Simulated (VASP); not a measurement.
# LaGaO3 (Pm-3m) in VASP: further runs, part 2 of 2

VASP 6.6.1. Earlier steps stand in the parts before.

## (3) Relaxation of cell and atoms, PBEsol

This run uses another cell than the first one, of 11.99 Å³/atom.

INCAR reads:

```
ALGO     = Normal         # electronic algorithm
EDIFF    = 1E-6           # SCF threshold, eV
EDIFFG   = -0.01          # ionic threshold
ENCUT    = 600            # plane-wave cutoff, eV
GGA      = PS             # functional
IBRION   = 2              # ionic algorithm
ISIF     = 3              # what is computed and relaxed
ISMEAR   = 0              # smearing method
LASPH    = T              # aspherical terms in the spheres
LCHARG   = F              # write CHGCAR
LREAL    = F              # projectors in reciprocal space
LWAVE    = F              # write WAVECAR
NELM     = 80             # most SCF steps
NSW      = 80             # ionic steps
PREC     = Accurate       # precision mode
SIGMA    = 0.01           # smearing width, eV
```

KPOINTS reads:

```
k-points
0
Gamma
  6 6 6
```

POSCAR reads:

```
LaGaO3
1.0
    3.9134560000      0.0000000000      0.0000000000
    0.0000000000      3.9134560000      0.0000000000
    0.0000000000      0.0000000000      3.9134560000
La Ga O
1 1 3
Direct
    0.5000000000      0.5000000000      0.5000000000
    0.0000000000      0.0000000000      0.0000000000
    0.0000000000      0.5000000000      0.0000000000
    0.0000000000      0.0000000000      0.5000000000
    0.5000000000      0.0000000000      0.0000000000
```

Potentials or basis: VASP PAW PBE potentials, release 64 (La, Ga_d, O).

Command:

```bash
> cat potpaw_PBE.64/La/POTCAR potpaw_PBE.64/Ga_d/POTCAR potpaw_PBE.64/O/POTCAR > POTCAR
> mpirun -np 1 vasp_std > vasp.out
```

OUTCAR:

```text
EDIFF = 1E-6
   EDIFFG = -0.01
   ENCUT = 600
   GGA = PS
   IBRION = 2
   ISIF = 3
   ISMEAR = 0
   LASPH = T
   LREAL = F
   NELM = 80
   NSW = 80
   PREC = Accurate

 ion  position               nearest neighbor table
   1  0.500  0.500  0.500-   3 2.77   4 2.77   5 2.77   3 2.77   5 2.77   4 2.77   5 2.77   5 2.77
                             3 2.77   4 2.77   3 2.77   4 2.77
   2  0.000  0.000  0.000-   3 1.96   4 1.96   5 1.96   4 1.96   3 1.96   5 1.96
   3  0.000  0.500  0.000-   2 1.96   2 1.96   1 2.77   1 2.77   1 2.77   1 2.77
   4  0.000  0.000  0.500-   2 1.96   2 1.96   1 2.77   1 2.77   1 2.77   1 2.77
   5  0.500  0.000  0.000-   2 1.96   2 1.96   1 2.77   1 2.77   1 2.77   1 2.77

  LATTYP: Found a simple cubic cell.
 ALAT       =     3.9134560000

  Lattice vectors:

 A1 = (   3.9134560000,   0.0000000000,   0.0000000000)
 A2 = (   0.0000000000,   3.9134560000,   0.0000000000)
 A3 = (   0.0000000000,   0.0000000000,   3.9134560000)

Analysis of symmetry for initial positions (statically):
=====================================================================
 Subroutine PRICEL returns:
 Original cell was already a primitive cell.

 Routine SETGRP: Setting up the symmetry group for a
 simple cubic supercell.

 Subroutine GETGRP returns: Found 48 space group operations
 (whereof 48 operations were pure point group operations)
 out of a pool of 48 trial point group operations.

The static configuration has the point symmetry O_h .

Analysis of symmetry for dynamics (positions and initial velocities):
=====================================================================
 Subroutine PRICEL returns:
 Original cell was already a primitive cell.

 Routine SETGRP: Setting up the symmetry group for a
 simple cubic supercell.

 Subroutine GETGRP returns: Found 48 space group operations
 (whereof 48 operations were pure point group operations)
 out of a pool of 48 trial point group operations.

The dynamic configuration has the point symmetry O_h .

 Subroutine INISYM returns: Found 48 space group operations
 (whereof 48 operations are pure point group operations),
 and found     1 'primitive' translations

----------------------------------------------------------------------------------------

                                     Primitive cell

  volume of cell :      59.9351

  direct lattice vectors                    reciprocal lattice vectors
     3.913456000  0.000000000  0.000000000     0.255528617  0.000000000  0.000000000
     0.000000000  3.913456000  0.000000000     0.000000000  0.255528617  0.000000000
     0.000000000  0.000000000  3.913456000     0.000000000  0.000000000  0.255528617

  length of vectors
     3.913456000  3.913456000  3.913456000     0.255528617  0.255528617  0.255528617

  position of ions in fractional coordinates (direct lattice)
     0.500000000  0.500000000  0.500000000
     0.000000000  0.000000000  0.000000000
     0.000000000  0.500000000  0.000000000
     0.000000000  0.000000000  0.500000000
     0.500000000  0.000000000  0.000000000

  ion indices of the primitive-cell ions
   primitive index   ion index
                 1           1
                 2           2
                 3           3
                 4           4
                 5           5

----------------------------------------------------------------------------------------

 KPOINTS: k-points

Automatic generation of k-mesh.
 Grid dimensions read from file:
 generate k-points for:    6    6    6

 Generating k-lattice:

  Cartesian coordinates                     Fractional coordinates (reciprocal lattice)
     0.042588103  0.000000000  0.000000000     0.166666667  0.000000000  0.000000000
     0.000000000  0.042588103  0.000000000     0.000000000  0.166666667  0.000000000
     0.000000000  0.000000000  0.042588103     0.000000000  0.000000000  0.166666667

  Length of vectors
     0.042588103  0.042588103  0.042588103

  Shift w.r.t. Gamma in fractional coordinates (k-lattice)
     0.000000000  0.000000000  0.000000000

 Subroutine IBZKPT returns following result:
 ===========================================

 Found     20 irreducible k-points:

 Following reciprocal coordinates:
            Coordinates               Weight
  0.000000  0.000000  0.000000      1.000000
  0.166667  0.000000  0.000000      6.000000
  0.333333  0.000000  0.000000      6.000000
  0.500000  0.000000  0.000000      3.000000
  0.166667  0.166667  0.000000     12.000000
  0.333333  0.166667  0.000000     24.000000
[... 12 lines left out ...]
  0.500000  0.500000  0.333333      6.000000
  0.500000  0.500000  0.500000      1.000000
   k-points           NKPTS =     20   k-points in BZ     NKDIM =     20   number of bands    NBANDS=     25
   number of dos      NEDOS =    301   number of ions     NIONS =      5
   total plane-waves  NPLWV =  32768
   dimension x,y,z NGX =    32 NGY =   32 NGZ =   32
   dimension x,y,z NGXF=    64 NGYF=   64 NGZF=   64
   ions per type =               1   1   3
   NGX,Y,Z   is equivalent  to a cutoff of  13.59, 13.59, 13.59 a.u.
   NGXF,Y,Z  is equivalent  to a cutoff of  27.19, 27.19, 27.19 a.u.
 SYSTEM =  unknown system
   PREC   = accura    normal or accurate (medium, high low for compatibility)
   ISTART =      0    job   : 0-new  1-cont  2-samecut
   ICHARG =      2    charge: 1-file 2-atom 10-const
   ISPIN  =      1    spin polarized calculation?
   LNONCOLLINEAR =      F non collinear calculations
   LSORBIT =      F    spin-orbit coupling
   LASPH  =      T    aspherical Exc in radial PAW
   ENCUT  =  600.0 eV  44.10 Ry    6.64 a.u.   7.82  7.82  7.82*2*pi/ulx,y,z
   NELM   =     80;   NELMIN=  2; NELMDL= -5     # of ELM steps
   EDIFF  = 0.1E-05   stopping-criterion for ELM
   LREAL  =      F    real-space projection
   EDIFFG = -.1E-01   stopping-criterion for IOM
   NSW    =     80    number of steps for IOM
   IBRION =      2    ionic relax: 0-MD 1-quasi-New 2-CG
   NFREE  =      1    steps in history (QN), initial steepest desc. (CG)
   ISIF   =      3    stress and relaxation
   ISYM   =      2    0-nonsym 1-usesym 2-fastsym
   POTIM  = 0.5000    time-step for ionic-motion
   TEBEG  =    0.0;   TEEND  =   0.0 temperature during run
   PSTRESS=    0.0 pullay stress
   NELECT =      42.0000    total number of electrons
   NUPDOWN=      -1.0000    fix difference up-down
   EMIN   =  10.00;   EMAX   =-10.00  energy-range for DOS
   EFERMI =   0.00;   METHOD = LEGACY
   ISMEAR =     0;   SIGMA  =   0.01  broadening in eV -4-tet -1-fermi 0-gaus
   EFERMI_NEDOS =   21; number of points for ismear=-14 and -15
   IALGO  =     38    algorithm
   IMIX   =      4    mixing-type and parameters
     AMIX     =   0.40;   BMIX     =  1.00
     AMIX_MAG =   1.60;   BMIX_MAG =  1.00
  volume/ion in A,a.u.               =      11.99        80.89
  Fermi-wavevector in a.u.,A,eV,Ry     =   1.454111  2.747871 28.768675  2.114438
  Thomas-Fermi vector in A             =   2.571299
   LORBIT       =      0    0 simple, 1 ext, 2 COOP (PROOUT), +10 PAW based schemes
   GGA     = PS    functional components
   LHFCALC =     F    Hartree Fock is set to
   AEXX    =    0.0000 exact exchange contribution
   IVDW    =     0    specifies the selected vdW correction
   LEPSILON=     F    determine dielectric tensor
   LRPA    =     F    only Hartree local field effects (RPA)
 conjugate gradient relaxation of ions
 non-spin polarized calculation
 Gauss-broadening in eV      SIGMA  =   0.01
  energy-cutoff  :      600.00
  volume of cell :       59.94
 maximum number of plane-waves:      2016
 NGX is ok and might be reduce to    32
   NGX = 15   NGY = 15   NGZ = 15

--------------------------------------- Ionic step        1  -------------------------------------------

 number of electron      41.9999963 magnetization

 Free energy of the ion-electron system (eV)
  ---------------------------------------------------
  ext. energy  EPLUGINS =         0.00000000
  ---------------------------------------------------
  free energy    TOTEN  =       -37.87611721 eV

  energy without entropy =      -37.87611721  energy(sigma->0) =      -37.87611721

------------------------ aborting loop because EDIFF is reached ----------------------------------------

  FORCE on cell =-STRESS in cart. coord.  units (eV):
  Direction    XX          YY          ZZ          XY          YZ          ZX
  --------------------------------------------------------------------------------------
  -------------------------------------------------------------------------------------
  Total       -2.5027228     -2.5027228     -2.5027228      0.0000000     -0.0000000      0.0000000
  in kB      -66.9024417    -66.9024417    -66.9024417      0.0000000     -0.0000000      0.0000000
  external PRESSURE =     -66.9024417 kB  Pullay stress =       0.0000000 kB
[... 63 lines left out ...]
  energy  without entropy=      -37.8779762810  energy(sigma->0) =      -37.87797628

--------------------------------------- Ionic step        3  -------------------------------------------

 number of electron      41.9999999 magnetization

 Free energy of the ion-electron system (eV)
  ---------------------------------------------------
  ext. energy  EPLUGINS =         0.00000000
  ---------------------------------------------------
  free energy    TOTEN  =       -37.92406682 eV

  energy without entropy =      -37.92406682  energy(sigma->0) =      -37.92406682

 E-fermi :   7.1032     XC(G=0): -12.1944

 val. band max:        7.0344554392   @ k =   0.5000   0.5000   0.5000
 cond. band min:      10.3610526168   @ k =   0.0000   0.0000   0.0000
 fundamental gap:      3.3265971776
 Fermi energy:         7.1032407233

 k-point     1 :       0.0000    0.0000    0.0000
  band No.  band energies     occupation
      1     -23.5435      2.00000
      2     -11.0182      2.00000
      3      -9.5000      2.00000
      4      -9.5000      2.00000
      5      -7.0981      2.00000
      6      -7.0981      2.00000
[... 581 lines left out ...]
  FREE ENERGIE OF THE ION-ELECTRON SYSTEM (eV)
  ---------------------------------------------------
  free  energy   TOTEN  =       -37.9240668204 eV

  energy  without entropy=      -37.9240668204  energy(sigma->0) =      -37.92406682

 reached required accuracy - stopping structural energy minimisation
```

Wall time 56 s (1 thread of Intel Xeon 6975P-C (Granite Rapids), shared host); peak memory 0.21 GiB.

What came out:

```yaml
Free_energy: -37.9241 eV
Relaxed_volume: 11.55 Å³/atom
Relaxed_cell: a = 3.865 Å, b = 3.865 Å, c = 3.865 Å, α = 90.00°, β = 90.00°, γ = 90.00°
Space_group_after_relaxing_to_0.1_Å: Pm-3m (No. 221)
Energy_gained_by_relaxing: 9.6 meV/atom
Ionic_steps: 3
Pressure_after_relaxing: 0.0 GPa
Band_gap_on_the_k_mesh: 3.33 eV (least direct gap 3.56 eV)
```

The path:
| step | energy change (eV) | largest force (eV/Å) | pressure (GPa) | volume (Å³) |
| --- | --- | --- | --- | --- |
| 1 | 0.0000 | 0.0000 | -6.69 | 59.94 |
| 2 | -0.0019 | 0.0000 | 7.52 | 55.70 |
| 3 | -0.0479 | 0.0000 | -0.03 | 57.74 |

Final structure:
```
La Ga O
1.0
     3.86498    0.00000    0.00000
     0.00000    3.86498    0.00000
     0.00000    0.00000    3.86498
La Ga O
1 1 3
Direct
  0.50000 0.50000 0.50000
  0.00000 0.00000 0.00000
  0.00000 0.50000 0.00000
  0.00000 0.00000 0.50000
  0.50000 0.00000 0.00000
```

Caveat: the PAW data sets were made with another functional, which shifts forces and pressure a little; spin-orbit coupling is left out, which moves the levels of the heavy elements. A k mesh can miss the band edges.

## (4) Relaxation of cell and atoms, PBEsol, target pressure 2 GPa, at which the enthalpy is minimised

This run uses another cell than the first one, of 11.99 Å³/atom.

INCAR reads:

```
  PREC = Accurate
  ENCUT = 600
  EDIFF = 1E-6
  ISMEAR = 0
  SIGMA = 0.01
  LREAL = F
  LASPH = T
  NELM = 100
  ALGO = Normal
  ISIF = 3
  LWAVE = F
  LCHARG = F
  GGA = PS
  IBRION = 2
  NSW = 80
  EDIFFG = -0.01
  PSTRESS = 20.0
```

KPOINTS reads:

```
regular mesh
0
Gamma
  6 6 6
```

POSCAR is that of step 3.

Command:

```bash
> cat potpaw_PBE.64/La/POTCAR potpaw_PBE.64/Ga_d/POTCAR potpaw_PBE.64/O/POTCAR > POTCAR
> mpirun -np 1 vasp_std > vasp.out
```

Run time: 58 s. Hardware: 1 thread of Intel Xeon 6975P-C (Granite Rapids), shared host; peak memory 0.2 GiB.

It converged, with:

```yaml
Free_energy: -37.9208 eV
Relaxed_volume: 11.43 Å³/atom
Relaxed_cell: a = 3.852 Å, b = 3.852 Å, c = 3.852 Å, α = 90.00°, β = 90.00°, γ = 90.00°
Space_group_after_relaxing_to_0.1_Å: Pm-3m (No. 221)
Energy_change_on_relaxing_the_run_minimises_the_enthalpy: -8.9 meV/atom
Ionic_steps: 3
Pressure_after_relaxing: 2.0 GPa
Band_gap_on_the_k_mesh: 3.33 eV (least direct gap 3.57 eV)
```

The path:
```
step  energy change (eV)  largest force (eV/Å)  pressure (GPa)  volume (Å³)
   1              0.0000                0.0000           -6.69        59.94
   2              0.0758                0.0000           12.85        54.47
   3             -0.0447                0.0000            1.97        57.17
```

Final structure:
```yaml
crystal:
  lattice:
    - [3.85228, 0.00000, 0.00000]
    - [0.00000, 3.85228, 0.00000]
    - [0.00000, 0.00000, 3.85228]
  atoms:
    - { symbol: La, position: [0.50000, 0.50000, 0.50000] }
    - { symbol: Ga, position: [0.00000, 0.00000, 0.00000] }
    - { symbol: O, position: [0.00000, 0.50000, 0.00000] }
    - { symbol: O, position: [0.00000, 0.00000, 0.50000] }
    - { symbol: O, position: [0.50000, 0.00000, 0.00000] }
```

Levels at points of the mesh, in eV from the valence-band top:
```tsv
k point	band 18	band 19	band 20	band 21	band 22	band 23	band 24	band 25
(0.00, 0.00, 0.00)	-1.39	-0.25	-0.25	-0.25	3.33	3.33	4.01	4.47
(0.50, 0.00, 0.00)	-1.37	-1.37	-1.15	-1.15	4.18	4.36	4.48	4.57
(0.50, 0.50, 0.00)	-1.37	-1.37	-0.05	-0.03	4.20	4.20	4.47	4.53
(0.50, 0.50, 0.50)	-0.02	-0.02	0.00	0.00	4.35	4.35	4.35	4.57
```

Caveat: the cell is relaxed towards a set pressure, so the run minimises the enthalpy, not the energy; the PAW data sets were made with another functional, which shifts forces and pressure a little; spin-orbit coupling is left out, which moves the levels of the heavy elements.

## (5) Summary

```csv
task,cell,cutoff (eV),gap on the mesh (eV),pressure (GPa)
single point,"a = 3.852 Å, 5 atoms",520,3.33,2.3
relaxation of cell and atoms,"relaxed from a = 3.913 Å, 5 atoms",600,3.33,0.0
relaxation of cell and atoms,"relaxed to 2 GPa from a = 3.913 Å, 5 atoms",600,3.33,2.0
```

Alike in all rows: level PBEsol; potentials or basis VASP PAW PBE potentials, release 64 (La, Ga_d, O); no spin polarisation; k mesh 6 × 6 × 6; smearing gaussian 0.01 eV.

Caveats: the PAW data sets were made with another functional, which shifts forces and pressure a little; spin-orbit coupling is left out, which moves the levels of the heavy elements; the cell is relaxed towards a set pressure, so the run minimises the enthalpy, not the energy (at least some runs).

Absolute energies hang on the potentials; compare differences alone.
